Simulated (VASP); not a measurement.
# InAg3 (Cmmm) in VASP: notebook

Runs on InAg3. Level: PBEsol. Tasks: single point.

Program: VASP 6.6.1. These are calculated values, not measurements. Logs are shortened: lines on timing, memory, paths and dates and some standing lists are left out, and cuts for length are marked.

## 1. The cell of the first run

It takes space group Cmmm (No. 65, orthorhombic). The conventional cell has a = 3.083 Å, b = 5.157 Å, c = 9.794 Å, α = 90.00°, β = 90.00°, γ = 90.00°. In (site symmetry mmm) has 8 Ag at 2.95 to 3.60 Å and 6 In at 3.00 to 3.08 Å within 3.9 Å. Ag (site symmetry mm2) has 10 Ag at 2.83 to 3.51 Å and 4 In at 2.95 to 3.60 Å within 3.7 Å. Ag (site symmetry mmm) has 14 Ag at 2.83 to 3.51 Å within 3.7 Å.

## 2. Single point, PBEsol (19.47 Å³/atom)

Contents of INCAR:

```
SYSTEM = InAg3
PREC = Accurate
ENCUT = 520
EDIFF = 1E-6
ISMEAR = -1
SIGMA = 0.05
LREAL = .False.
LASPH = .True.
NELM = 60
ALGO = Fast
ISIF = 2
LWAVE = .False.
LCHARG = .False.
GGA = PS
NBANDS = 31
```

Contents of KPOINTS:

```
regular mesh
0
Gamma
  10 10 3
  0 0 0
```

Contents of POSCAR:

```
InAg3
1.0
    1.5414882231     -2.5787266428      0.0000000000
    1.5414882231      2.5787266428      0.0000000000
    0.0000000000      0.0000000000      9.7937778182
In Ag
1 3
Direct
    0.0000000000      0.0000000000      0.0000000000
    0.5000000000      0.5000000000      0.2571290000
    0.0000000000      0.0000000000      0.5000000000
    0.5000000000      0.5000000000      0.7428710000
```

Potentials or basis: VASP PAW PBE potentials, release 64 (In_d, Ag).

Run with:

```bash
$ cat potpaw_PBE.64/In_d/POTCAR potpaw_PBE.64/Ag/POTCAR > POTCAR
$ mpirun -np 1 vasp_std > vasp.out
```

OUTCAR:

```text
SYSTEM = InAg3
   PREC = Accurate
   ENCUT = 520
   EDIFF = 1E-6
   ISMEAR = -1
   LREAL = .False.
   LASPH = .True.
   NELM = 60
   ISIF = 2
   GGA = PS

 ion  position               nearest neighbor table
   1  0.000  0.000  0.000-   2 2.95   4 2.95   2 2.95   4 2.95   2 3.60   4 3.60   2 3.60   4 3.60

   2  0.500  0.500  0.257-   3 2.83   3 2.83   1 2.95   1 2.95   3 3.51   3 3.51   1 3.60   1 3.60

   3  0.000  0.000  0.500-   2 2.83   4 2.83   2 2.83   4 2.83   2 3.51   4 3.51   2 3.51   4 3.51

   4  0.500  0.500  0.743-   3 2.83   3 2.83   1 2.95   1 2.95   3 3.51   3 3.51   1 3.60   1 3.60

  LATTYP: Found a base centered orthorhombic cell.
 ALAT       =     3.0829764462
 B/A-ratio  =     1.6728811834
 C/A-ratio  =     3.1767280708

  Lattice vectors:

 A1 = (   1.5414882231,  -2.5787266428,   0.0000000000)
 A2 = (   1.5414882231,   2.5787266428,   0.0000000000)
 A3 = (   0.0000000000,   0.0000000000,   9.7937778182)

Analysis of symmetry for initial positions (statically):
=====================================================================
 Subroutine PRICEL returns:
 Original cell was already a primitive cell.

 Routine SETGRP: Setting up the symmetry group for a
 base centered orthorhombic supercell.

 Subroutine GETGRP returns: Found  8 space group operations
 (whereof  8 operations were pure point group operations)
 out of a pool of  8 trial point group operations.

The static configuration has the point symmetry D_2h.

Analysis of symmetry for dynamics (positions and initial velocities):
=====================================================================
 Subroutine PRICEL returns:
 Original cell was already a primitive cell.

 Routine SETGRP: Setting up the symmetry group for a
 base centered orthorhombic supercell.

 Subroutine GETGRP returns: Found  8 space group operations
 (whereof  8 operations were pure point group operations)
 out of a pool of  8 trial point group operations.

The dynamic configuration has the point symmetry D_2h.

 Subroutine INISYM returns: Found  8 space group operations
 (whereof  8 operations are pure point group operations),
 and found     1 'primitive' translations

----------------------------------------------------------------------------------------

[... 92 lines left out ...]
   LSORBIT =      F    spin-orbit coupling
   LASPH  =      T    aspherical Exc in radial PAW
   ENCUT  =  520.0 eV  38.22 Ry    6.18 a.u.   5.59  5.59 18.21*2*pi/ulx,y,z
   NELM   =     60;   NELMIN=  2; NELMDL= -5     # of ELM steps
   EDIFF  = 0.1E-05   stopping-criterion for ELM
   LREAL  =      F    real-space projection
   EDIFFG = 0.1E-04   stopping-criterion for IOM
   NSW    =      0    number of steps for IOM
   IBRION =     -1    ionic relax: 0-MD 1-quasi-New 2-CG
   NFREE  =      0    steps in history (QN), initial steepest desc. (CG)
   ISIF   =      2    stress and relaxation
   ISYM   =      2    0-nonsym 1-usesym 2-fastsym
   POTIM  = 0.5000    time-step for ionic-motion
   TEBEG  =    0.0;   TEEND  =   0.0 temperature during run
   PSTRESS=    0.0 pullay stress
   NELECT =      46.0000    total number of electrons
   NUPDOWN=      -1.0000    fix difference up-down
   EMIN   =  10.00;   EMAX   =-10.00  energy-range for DOS
   EFERMI =   0.00;   METHOD = LEGACY
   ISMEAR =    -1;   SIGMA  =   0.05  broadening in eV -4-tet -1-fermi 0-gaus
   EFERMI_NEDOS =   21; number of points for ismear=-14 and -15
   IALGO  =     68    algorithm
   IMIX   =      4    mixing-type and parameters
     AMIX     =   0.40;   BMIX     =  1.00
     AMIX_MAG =   1.60;   BMIX_MAG =  1.00
  volume/ion in A,a.u.               =      19.47       131.36
  Fermi-wavevector in a.u.,A,eV,Ry     =   1.373680  2.595878 25.674143  1.886996
  Thomas-Fermi vector in A             =   2.499175
   LORBIT       =      0    0 simple, 1 ext, 2 COOP (PROOUT), +10 PAW based schemes
   GGA     = PS    functional components
   LHFCALC =     F    Hartree Fock is set to
   AEXX    =    0.0000 exact exchange contribution
   IVDW    =     0    specifies the selected vdW correction
   LEPSILON=     F    determine dielectric tensor
   LRPA    =     F    only Hartree local field effects (RPA)
 non-spin polarized calculation
 RMM-DIIS sequential band-by-band and
  energy-cutoff  :      520.00
  volume of cell :       77.86
 maximum number of plane-waves:      2125
 NGX is ok and might be reduce to    24
   NGX = 11   NGY = 11   NGZ = 37

 number of electron      46.0000005 magnetization

 Free energy of the ion-electron system (eV)
  ---------------------------------------------------
  ext. energy  EPLUGINS =         0.00000000
  ---------------------------------------------------
  free energy    TOTEN  =       -12.56388994 eV

  energy without entropy =      -12.55570158  energy(sigma->0) =      -12.55979576

 E-fermi :   7.7871     XC(G=0): -11.7134

 val. band max:        7.7866705201   @ k =   0.5000   0.3000   0.0000
 cond. band min:       7.9032108603   @ k =   0.4000   0.0000   0.0000
 fundamental gap:      0.1165403402
 Fermi energy:         7.7870883551

 k-point     1 :       0.0000    0.0000    0.0000
  band No.  band energies     occupation
      1      -7.2608      2.00000
      2      -7.2001      2.00000
      3      -7.0754      2.00000
      4      -6.7288      2.00000
      5      -6.6935      2.00000
      6      -1.8443      2.00000
[... 805 lines left out ...]
     30      14.0618      0.00000
     31      14.3261      0.00000

 [... further k-points ...]

------------------------ aborting loop because EDIFF is reached ----------------------------------------

  FORCE on cell =-STRESS in cart. coord.  units (eV):
  Direction    XX          YY          ZZ          XY          YZ          ZX
  --------------------------------------------------------------------------------------
  -------------------------------------------------------------------------------------
  Total       -1.8212124     -2.3562231     -2.3914963      0.0000000      0.0000000      0.0000000
  in kB      -37.4753254    -48.4843121    -49.2101318      0.0000000      0.0000000      0.0000000
  external PRESSURE =     -45.0565898 kB  Pullay stress =       0.0000000 kB

 VOLUME and BASIS-vectors are now :
 -----------------------------------------------------------------------------
  energy-cutoff  :      520.00
  volume of cell :       77.86
      direct lattice vectors                 reciprocal lattice vectors
     1.541488223 -2.578726643  0.000000000     0.324361868 -0.193894146  0.000000000
     1.541488223  2.578726643  0.000000000     0.324361868  0.193894146  0.000000000
     0.000000000  0.000000000  9.793777818     0.000000000  0.000000000  0.102105645

 POSITION                                       TOTAL-FORCE (eV/Angst)
 -----------------------------------------------------------------------------------
      0.00000      0.00000      0.00000         0.000000      0.000000      0.000000
      1.54149      0.00000      2.51826        -0.000000     -0.000000      0.091277
      0.00000      0.00000      4.89689         0.000000     -0.000000      0.000000
      1.54149      0.00000      7.27551        -0.000000     -0.000000     -0.091277
 -----------------------------------------------------------------------------------
    total drift:                                0.000000     -0.000000      0.000000

  FREE ENERGIE OF THE ION-ELECTRON SYSTEM (eV)
  ---------------------------------------------------
  free  energy   TOTEN  =       -12.5638899445 eV

  energy  without entropy=      -12.5557015840  energy(sigma->0) =      -12.55979576
```

OSZICAR:

```text
N       E                     dE             d eps       ncg     rms          rms(c)
DAV:   1     0.392270301710E+03    0.39227E+03   -0.22230E+04  3874   0.176E+03
DAV:   2     0.128627286372E+02   -0.37941E+03   -0.35506E+03  3949   0.435E+02
DAV:   3    -0.130683452564E+02   -0.25931E+02   -0.25379E+02  4453   0.116E+02
DAV:   4    -0.136829876905E+02   -0.61464E+00   -0.61425E+00  4307   0.165E+01
DAV:   5    -0.137078381433E+02   -0.24850E-01   -0.24850E-01  5619   0.347E+00    0.867E+00
RMM:   6    -0.126249061123E+02    0.10829E+01   -0.38422E+00  4076   0.123E+01    0.545E+00
RMM:   7    -0.125784542994E+02    0.46452E-01   -0.13102E-01  4561   0.311E+00    0.316E+00
RMM:   8    -0.125641828776E+02    0.14271E-01   -0.35821E-02  4836   0.136E+00    0.515E-01
RMM:   9    -0.125637619182E+02    0.42096E-03   -0.74510E-03  5362   0.817E-01    0.140E-01
RMM:  10    -0.125638569790E+02   -0.95061E-04   -0.19451E-03  5652   0.323E-01    0.152E-01
RMM:  11    -0.125639377744E+02   -0.80795E-04   -0.50775E-04  5524   0.165E-01    0.338E-01
RMM:  12    -0.125638840876E+02    0.53687E-04   -0.34975E-04  4428   0.163E-01    0.607E-02
RMM:  13    -0.125638896245E+02   -0.55369E-05   -0.66244E-05  6485   0.578E-02    0.546E-02
RMM:  14    -0.125638909197E+02   -0.12952E-05   -0.14996E-05  4948   0.250E-02    0.448E-02
RMM:  15    -0.125638899445E+02    0.97524E-06   -0.58289E-06  3910   0.190E-02
   1 F= -.12563890E+02 E0= -.12559796E+02  d E =-.818836E-02
```

Wall time 3.4 min (1 thread of Intel Xeon Platinum 8175M at 2.50GHz (Skylake/Cascade Lake), shared host); peak memory 0.29 GiB.

Results:

- Free energy: -12.5639 eV
- Pressure: -4.5 GPa
- Largest force: 0.091 eV/Å
- Band gap on the k mesh: zero (bands 23 and 24 overlap by 4.46 eV)

Forces in eV/Å, atoms in the order of the input:
```
In   0.000  0.000  0.000
Ag   0.000  0.000  0.091
Ag   0.000  0.000  0.000
Ag   0.000  0.000 -0.091
```

Levels at points of the mesh, in eV from the Fermi level:
```
           k point  band 19  band 20  band 21  band 22  band 23  band 24  band 25  band 26  band 27  band 28
(0.00, 0.00, 0.00)    -3.88    -3.74    -3.68    -3.26    -2.89    -1.25     1.18     8.63     9.00    11.96
(0.50, 0.00, 0.00)    -3.05    -2.86    -2.45    -2.06    -0.37     0.44     1.69     2.64     5.84     6.01
(0.50, 0.50, 0.00)    -3.06    -2.76    -2.70    -1.86     0.73     1.45     1.48     2.30     4.07     4.67
```

Caveat: the cell stands under tension; the PAW data sets were made with another functional, which shifts forces and pressure a little; spin-orbit coupling is left out, which moves the levels of the heavy elements.

(Continued in part 2 of 2.)
